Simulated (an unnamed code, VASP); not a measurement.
# Cross-check of MgO between VASP and the unnamed code

Aim: how closely do two programs agree when they are given the same cell, functional and k mesh? The cell is taken from a series of VASP runs on this material, whose earlier steps may have relaxed, scaled or displaced it; both programs get it as it stands.

Program: the unnamed code. Level of theory: plane waves, with VASP 6.6.1 beside it; band structure at HSE06. Results are calculated unless marked as measured.

## (1) The starting structure

The structure is hexagonal, space group P-6m2 (No. 187). Conventional cell: a = 2.938 Å, b = 2.938 Å, c = 2.680 Å, α = 90.00°, β = 90.00°, γ = 120.00°. Nearest to Mg lie 6 O at 2.16 Å. O has 6 Mg at 2.16 Å nearest. Farther neighbours and most contacts between anions are not listed.

## (2) the unnamed code: band structure, HSE06

The unnamed code runs on its default PAW (the set named soft_2) files.

Levels along a path test the potential and the projectors away from the mesh points.

The input, input.yaml:

```yaml
crystal:
  lattice:
    - [2.938020952, 0.0, 0.0]
    - [-1.469010476, 2.544400781, 0.0]
    - [0.0, 0.0, 2.67968]
  atoms:
    - { symbol: Mg, position: [0.0, 0.0, 0.0] }
    - { symbol: O, position: [0.333333333, 0.666666667, 0.5] }
hamiltonian:
  xc: { exchange: pbe, correlation: pbe, exx: { coeff: 0.25, omega: 0.2 } }
  pseudopotentials: { kind: paw }
kpoints:
  mp_grid: { grid: [6, 6, 6] }
  band_path:
    path:
      - [0.0, 0.0, 0.0]
      - [0.42857, 0.0, 0.0]
      - [0.40476, 0.19048, 0.0]
      - [0.33333, 0.33333, 0.0]
      - [0.19048, 0.19048, 0.0]
      - [0.0, 0.0, 0.07143]
      - [0.0, 0.0, 0.5]
      - [0.42857, 0.0, 0.5]
      - [0.38095, 0.2381, 0.5]
      - [0.19048, 0.19048, 0.5]
      - [0.5, 0.0, 0.35714]
      - [0.33333, 0.33333, 0.0]
      - [0.33333, 0.33333, 0.5]
    npoints: 1
scf:
  occupations: { method: gaussian, width: 0.02 }
  n_extra_bands: 7
output:
  forces: true
  stress: true
  eigenvalues: true
  write_density: true
  write_potential: true
  elf: true
  volumetric_format: npy
```

Started as:

```console
dft run input.yaml --threads 4 --pin off --max-ram 9216MiB --backend cpu --events-out ev --progress --plain --runs-dir out
```

Numbers of over 12 decimals in the logs are rounded to 6 here.

What it wrote:

```text
Warning: output.stress: scf.convergence.dr2_threshold = 1e-7 eV (the SCF's general default) is looser than the 2e-10 eV advised for a printed stress (1e-10 eV for each atom of the cell: 2). What an SCF threshold leaves in a stress goes as its square root, and in the free energy as the threshold itself, and one threshold admits the most on a small cell: [figures from the program's tests cut] Set scf.convergence.dr2_threshold to 2e-10 eV or tighter. The threshold is an SCF's pass mark: one that does not reach it within its budget of iterations ends unconverged, or closes short of it on a stop that the run arms, and scf.convergence.dr2_threshold's page says what that costs each kind of run
Warning: output.stress: scf.exx.energy_threshold = 1e-6 eV is looser than the 2e-8 eV advised for a stress under a hybrid functional (1e-8 eV for each atom of the cell: 2). Every SCF of the exchange loop can meet its threshold on dr2 while the loop round them stops early: no threshold on dr2 bounds what that leaves in the stress. Set scf.exx.energy_threshold to 2e-8 eV or tighter. The threshold is the loop's pass mark: a loop that does not reach it within its budget of cycles ends unconverged, and scf.exx.energy_threshold's page has the law
scf.n_extra_bands = 7 over 8 filled bands (N_el = 16.0): the run solves 15 bands
Engine: dft, aarch64-unknown-linux-gnu
Pseudopotentials: kind: paw
Pseudopotential: Mg, paw, valence charge 10, recommended cutoff 420 eV (normal), Mg.paw
Pseudopotential: O, paw, valence charge 6, recommended cutoff 420 eV (normal), O.paw
Functional definition: unnamed
  parameter a_1 = 0.25
  parameter omega_1 = 0.2/angstrom
  exchange = pbe_x + (-a_1)*pbe_x_sr(omega_1) + a_1*exact_x_sr(omega_1)
  correlation = pbe_c
Crystal: 2 atoms, lattice volume = 20.032 Å³
Basis set: ecut = 420 eV, 393 PW (Γ), exchange–correlation on 40×40×36 points (8 copies of the dense FFT grid, shifted against one another)
Bands: 15, of which v1, the nominal top of the filled ones, is band 8 counted from 1 (7 counted from 0)
Symmetry: 12 space group operations
Space group: P-6m2 (ITA 187), of the structure as read, at distance tolerance 2.7e-5 Å
k-points: 28 of 216 (time reversal used)
Non-local potential: Mg, projectors of the file, l = 0: 3, l = 1: 2, l = 2: 1
Non-local potential: O, projectors of the file, l = 0: 2, l = 1: 2, l = 2: 1
PAW form: soft (Blöchl's): semilocal exchange-correlation on the pseudo side does not see the compensation charge
PAW frozen core: Mg, regenerated for the run's functional, and the local potential with it (the file was generated under x = pbe(κ = 0.804, μ = 0.219515), c = pbe(β = 0.066725))
PAW frozen core: O, regenerated for the run's functional, and the local potential with it (the file was generated under x = pbe(κ = 0.804, μ = 0.219515), c = pbe(β = 0.066725))
PAW one-centre angular grid: Mg, 110 points (default); XC on 96 Gauss nodes
PAW one-centre angular grid: O, 110 points (default); XC on 96 Gauss nodes
Initial density: superposition of atomic densities (neutral atoms: chi_scale 0, normalization atom), corrected by the library's trained network
Initial wavefunctions: pseudopotential atomic-orbital guess
Functional: x = pbe(κ = 0.804, μ = 0.219515), c = pbe(β = 0.066725), warm-up for x = pbe(κ = 0.804, μ = 0.219515) + 0.25 (exact − pbe) at short range (hse, ω = 0.2 Å⁻¹), c = pbe(β = 0.066725)
SCF iter   1: F=—  HF=-2493.461676 eV  |F-HF|=—  |Δ(HF+E_count)|=         —  Δρ=2.03e-3  dr2=7.17e-4  ethr=1.77e-3  ⟨swp⟩=2.0  Hψ=2712  notcnv=0
preconditioner: auto → none  [insulator: Δε(μ)=2.991 eV  Ē_g=21.355 eV  σ=0.020 eV  W_gap=1.00  n_scr=8 (ndim 8)  ℏωp=23.5 eV  f_vac=0.000  D(μ)=0.00/eV (n_scr^D=0)]
SCF iter   2: F=-2493.461814 eV  HF=-2493.461786 eV  |F-HF|=2.83e-5  |Δ(HF+E_count)|=   1.10e-4  Δρ=8.44e-4  dr2=1.20e-4  ethr=4.48e-6  ⟨swp⟩=2.9  Hψ=873  notcnv=0  defer=10
SCF 1 stopped early in 2 iterations: F = -2493.461814 eV  dr2 = 1.20e-4
  greatest PAW one-centre occupation: 1.000 electrons in one spin orbital (limit 2), on the Mg atom at site 0 (counted from 0), in its partial waves of l = 0
Initial density: handed on by an earlier stage of this run
Initial wavefunctions: those handed on with the density
Functional: x = pbe(κ = 0.804, μ = 0.219515) + 0.25 (exact − pbe) at short range (hse, ω = 0.2 Å⁻¹), c = pbe(β = 0.066725)
Exchange kernel: α = 0.2500, screened, ω = 0.2000 Å⁻¹, Wigner–Seitz truncation, v(0) = 1117.7790 eV·Å³, q-mesh 6×6×6, nearest image of the exchange supercell L = 16.08 Å, pair-density grid 15×15×15, without the augmentation charges, whose exchange is taken in its separable form by FFT convolution over the k-point mesh (sized by the pseudopotential files, 18×18×18 at the most), smooth part of the exact exchange by density-matrix convolution
Frozen-core exchange: fock
SCF iter   1: F=—  HF=-2493.605285 eV  |F-HF|=—  |Δ(HF+E_count)|=         —  Δρ=7.72e-3  dr2=7.70e-3  ethr=7.50e-6  ⟨swp⟩=5.0  Hψ=1682  notcnv=0
preconditioner: auto → none  [insulator: Δε(μ)=4.597 eV  Ē_g=23.971 eV  σ=0.020 eV  W_gap=1.00  n_scr=8 (ndim 8)  ℏωp=23.5 eV  f_vac=0.000  D(μ)=0.00/eV (n_scr^D=0)]
SCF iter   2: F=—  HF=-2493.602518 eV  |F-HF|=—  |Δ(HF+E_count)|=   2.77e-3  Δρ=4.07e-3  dr2=1.53e-3  ethr=7.50e-6  ⟨swp⟩=3.0  Hψ=1013  notcnv=0
SCF iter   3: F=—  HF=-2493.606056 eV  |F-HF|=—  |Δ(HF+E_count)|=   3.54e-3  Δρ=1.89e-3  dr2=8.81e-4  ethr=7.01e-6  ⟨swp⟩=2.5  Hψ=805  notcnv=0  defer=3
iter 4 solved again at ethr=2.45e-7 eV; its pass at ethr=5.37e-6 eV (dr2=3.91e-5 eV) is discarded
SCF iter   4: F=—  HF=-2493.605817 eV  |F-HF|=—  |Δ(HF+E_count)|=   2.40e-4  Δρ=5.04e-4  dr2=4.34e-5  ethr=2.45e-7  ⟨swp⟩=2.3  Hψ=1531  notcnv=0
SCF iter   5: F=—  HF=-2493.605837 eV  |F-HF|=—  |Δ(HF+E_count)|=   2.05e-5  Δρ=1.19e-4  dr2=5.16e-6  ethr=2.44e-7  ⟨swp⟩=2.6  Hψ=671  notcnv=0
SCF iter   6: F=-2493.605837 eV  HF=-2493.605837 eV  |F-HF|=5.10e-7  |Δ(HF+E_count)|=   2.75e-7  Δρ=3.30e-5  dr2=1.84e-6  ethr=2.20e-8  ⟨swp⟩=2.2  Hψ=655  notcnv=0
SCF 2 stopped early in 6 iterations: F = -2493.605837 eV  dr2 = 1.84e-6
hybrid outer 1: dexx = +4.130e-3 eV, tail = 3.33e-5 eV
Exchange kernel: α = 0.2500, screened, ω = 0.2000 Å⁻¹, Wigner–Seitz truncation, v(0) = 1117.7790 eV·Å³, q-mesh 6×6×6, nearest image of the exchange supercell L = 16.08 Å, pair-density grid 15×15×15, without the augmentation charges, whose exchange is taken in its separable form by FFT convolution over the k-point mesh (sized by the pseudopotential files, 18×18×18 at the most), smooth part of the exact exchange by density-matrix convolution
Frozen-core exchange: fock
SCF iter   1: F=—  HF=-2493.605812 eV  |F-HF|=—  |Δ(HF+E_count)|=         —  Δρ=1.19e-4  dr2=2.45e-6  ethr=1.04e-6  ⟨swp⟩=3.0  Hψ=882  notcnv=0
preconditioner: auto → none  [insulator: Δε(μ)=4.620 eV  Ē_g=23.942 eV  σ=0.020 eV  W_gap=1.00  n_scr=8 (ndim 8)  ℏωp=23.5 eV  f_vac=0.000  D(μ)=0.00/eV (n_scr^D=0)]
SCF iter   2: F=—  HF=-2493.605811 eV  |F-HF|=—  |Δ(HF+E_count)|=   7.96e-7  Δρ=9.86e-6  dr2=3.26e-8  ethr=1.48e-8  ⟨swp⟩=3.0  Hψ=736  notcnv=0
SCF iter   3: F=-2493.605811 eV  HF=-2493.605811 eV  |F-HF|=9.51e-9  |Δ(HF+E_count)|=   1.30e-7  Δρ=8.29e-6  dr2=1.07e-8  ethr=3.97e-11  ⟨swp⟩=4.1  Hψ=1270  notcnv=0
SCF 3 converged in 3 iterations: F = -2493.605811 eV  dr2 = 1.07e-8
  Residual-converged pass: ⟨swp⟩=2.2  Hψ=622  notcnv=0  max |occ|·‖R‖ = 2.4e-6 eV (tolerance 2.4e-6 eV)  dr2=1.07e-8  dr2_onsite=1.90e-9  max |Δocc| = 0.0e0
hybrid outer 2: dexx = +1.118e-7 eV, tail = 3.38e-8 eV, Δε = 2.81e-3 eV (about 1.93e-4 eV left of the loop's levels)
NSCF: frozen V_eff on 13 k-points
hybrid SCF converged: 2 outer / 9 inner (+2 warm-up), last move |dexx| = 1.12e-7 eV, tail = 3.38e-8 eV
Stability not checked: this state was not tested for a lower state beside it, because the functional holds exact exchange (a hybrid, or Hartree-Fock), whose exchange loop this test does not read (fock_operator; see scf.lower_state_search)
Free energy (F): -2493.605811 eV
Frozen-core exchange: fock
Harris-Foulkes:  -2493.605811 eV  (|F-HF|=9.51e-9)
Internal energy: -2493.605811 eV  (E = F + TS)
E sigma→0 (E₀):  -2493.605811 eV
Fermi energy:    9.035461 eV
--- Per-component energies (eV) ---
  E_band       = -353.672345
  E_kinetic    = 255.379407
  E_local      = -1659.980393  (includes V_loc(G=0)·N_el)
  E_nonlocal   = 141.062078
  E_hartree    = 577.689562
  E_xc         = -84.374014
  E_vxc        = -107.133740  (∫ρ·V_xc dr)
  E_exx        = -71.485332  (= α·E_x^exact, valence–valence)
  E_paw        = -399.062141  (= ΣΔE_a)
  E_vpaw       = 4.589409  (= ΣTr[D̂ρ^β])
  E_aug_tail   = 0.002414  (compensation charges beyond the density's cutoff)
  E_ewald      = -1252.775838
  E_core_change = -0.061555  (= ΣΔE_core)
  E_smearing   = -0.000000  (= −TS)
  E_closure    = -0.000000  (closes the sum)
  Σ components = -2493.605811   (vs F -2493.605811, Δ=0.00e0)
--- Forces (eV/Å), atoms counted from 1 ---
  atom   1  Mg     0.00000000    -0.00000000     0.00000000
  atom   2  O     -0.00000000     0.00000000     0.00000000
  max |Σ_I F_I| component: 3.59e-17 eV/Å
--- Stress (GPa, compression-positive) ---
       -5.241327      -0.000000       0.000000
       -0.000000      -5.241327       0.000000
        0.000000       0.000000      -6.607445
  P = ⅓ Tr σ = -5.6967 GPa (-56.967 kbar)
--- Band table (eV; the first three rows and the last of 28) ---
  k-point 0: bands = [... 4 lower, -12.2829, 6.0957, 6.0957, 6.3013, 11.3445, 20.4452, 24.2816, 24.2816, ... 3 higher]
  k-point 1: bands = [... 4 lower, -12.0271, 4.5537, 6.2238, 6.2238, 12.6809, 20.6397, 24.6393, 24.6393, ... 3 higher]
  k-point 2: bands = [... 4 lower, -11.4552, 2.0940, 6.4935, 6.4935, 14.8432, 19.6318, 25.6015, 25.6015, ... 3 higher]
  k-point 27: bands = [... 4 lower, -10.3055, 2.9562, 4.0602, 4.0857, 14.7711, 19.1573, 22.3838, 23.5805, ... 3 higher]
```

The job ended after 13 s (4 threads of Arm Neoverse V1, shared host; peak memory 0.65 GiB).

## (3) VASP: band structure, HSE06

The same cell, functional, mesh and smearing now go to VASP, with its own data sets and cutoff.

Lines of VASP's logs that name or quote its potential files are left out.

The run reads the wave functions of an earlier VASP run, which isn't shown here.

The input, INCAR:

```
SYSTEM = MgO
PREC = Accurate
ENCUT = 520
EDIFF = 1E-06
NELM = 100
ISMEAR = 0
SIGMA = 0.02
LREAL = .FALSE.
ALGO = Normal
LHFCALC = .TRUE.
AEXX = 0.25
GGA = PE
HFSCREEN = 0.2
LASPH = .TRUE.
NBANDS = 10
PRECFOCK = Fast
LORBIT = 11
LWAVE = .FALSE.
LCHARG = .FALSE.
KPAR = 4
ISIF = 2
```

The input, POSCAR:

```
MgO
1.0
    2.9380209520      0.0000000000      0.0000000000
   -1.4690104760      2.5444007810      0.0000000000
    0.0000000000      0.0000000000      2.6796800000
Mg O
1 1
Direct
    0.0000000000      0.0000000000      0.0000000000
    0.3333333330      0.6666666670      0.5000000000
```

The input, KPOINTS:

```
Automatic mesh
0
Gamma
6 6 6
0 0 0
```

The input, KPOINTS_OPT:

```
Line mode
8
Line-mode
Reciprocal
  0.00000000   0.00000000   0.00000000 GAMMA
  0.50000000   0.00000000   0.00000000 M

  0.50000000   0.00000000   0.00000000 M
  0.33333333   0.33333333   0.00000000 K

  0.33333333   0.33333333   0.00000000 K
  0.00000000   0.00000000   0.00000000 GAMMA

  0.00000000   0.00000000   0.00000000 GAMMA
  0.00000000   0.00000000   0.50000000 A

  0.00000000   0.00000000   0.50000000 A
  0.50000000   0.00000000   0.50000000 L

  0.50000000   0.00000000   0.50000000 L
  0.33333333   0.33333333   0.50000000 H

  0.33333333   0.33333333   0.50000000 H
  0.00000000   0.00000000   0.50000000 A

  0.50000000   0.00000000   0.50000000 L
  0.50000000   0.00000000   0.00000000 M

  0.33333333   0.33333333   0.00000000 K
  0.33333333   0.33333333   0.50000000 H
```

PAW data sets: Mg and O (PBE family, release 64).

Started as:

```console
mpirun -np 4 vasp_std
```

What it wrote:

```text
[banner, memory and clock lines left out]
running    4 mpi-ranks, on    1 nodes
 distrk:  each k-point on    1 cores,    4 groups
 distr:  one band on    1 cores,    1 groups

 POSCAR found type information on POSCAR MgO
 POSCAR found :  2 types and       2 ions
 LDA part: xc-table for (Slater+PW92), standard interpolation
 found WAVECAR, reading the header
 POSCAR, INCAR and KPOINTS ok, starting setup
 FFT: planning ... GRIDC
 FFT: planning ... GRID_SOFT
 FFT: planning ... GRID
 reading WAVECAR
 the WAVECAR file was read successfully
 initial charge from wavefunction
 entering main loop
       N       E                     dE             d eps       ncg     rms          rms(c)
DAV:   1    -0.134832286282E+02   -0.13483E+02   -0.38492E-01   560   0.411E+00    0.311E-01
DAV:   2    -0.134843316280E+02   -0.11030E-02   -0.35830E-03   624   0.510E-01    0.219E-01
DAV:   3    -0.134836315681E+02    0.70006E-03   -0.86586E-04   602   0.168E-01    0.145E-01
DAV:   4    -0.134834173045E+02    0.21426E-03   -0.88281E-05   594   0.858E-02    0.880E-02
DAV:   5    -0.134833371209E+02    0.80184E-04   -0.34802E-05   592   0.678E-02    0.486E-02
DAV:   6    -0.134833115476E+02    0.25573E-04   -0.11104E-05   594   0.376E-02    0.275E-02
DAV:   7    -0.134833030215E+02    0.85261E-05   -0.38180E-06   594   0.197E-02    0.163E-02
DAV:   8    -0.134833002985E+02    0.27230E-05   -0.15174E-06   576   0.122E-02    0.976E-03
DAV:   9    -0.134832994607E+02    0.83782E-06   -0.49122E-07   292   0.751E-03
   1 F= -.13483299E+02 E0= -.13483299E+02  d E =-.275118E-39
 Start KPOINTS_OPT (optional k-point list driver)
k-point batch [1-28\72]
       N       E                     dE             ncg
DAV:   1     0.684829886315E+02   -0.52384E+04      616
DAV:   2    -0.813456888658E+03   -0.88194E+03      646
DAV:   3    -0.839722597368E+03   -0.26266E+02      690
DAV:   4    -0.839919637046E+03   -0.19704E+00      718
DAV:   5    -0.839920056378E+03   -0.41933E-03      746
DAV:   6    -0.839920057645E+03   -0.12666E-05      754
DAV:   7    -0.839920057651E+03   -0.56431E-08      674
[...]
k-point batch [57-72\72]
       N       E                     dE             ncg
DAV:   1     0.477784478195E+04   -0.62512E+04      368
DAV:   2     0.431685424213E+04   -0.46099E+03      364
DAV:   3     0.430463929443E+04   -0.12215E+02      368
DAV:   4     0.430454439853E+04   -0.94896E-01      388
DAV:   5     0.430454414975E+04   -0.24877E-03      394
DAV:   6     0.430454414896E+04   -0.79130E-06      378
```

(Continued in part 2 of 2.)

[Lines on the potential files, build, host, timing and source positions are cut from VASP's logs without a mark.]

[Logs are printed without paths, hosts, clocks, repeated set-up lines and the standing remarks that a program may print on its own settings, such as how far it seeks lower states.]

[Hosts, paths, dates, database ids (printed as entryN), source tags and the programs' standing remarks are cut or masked in the printed files.]
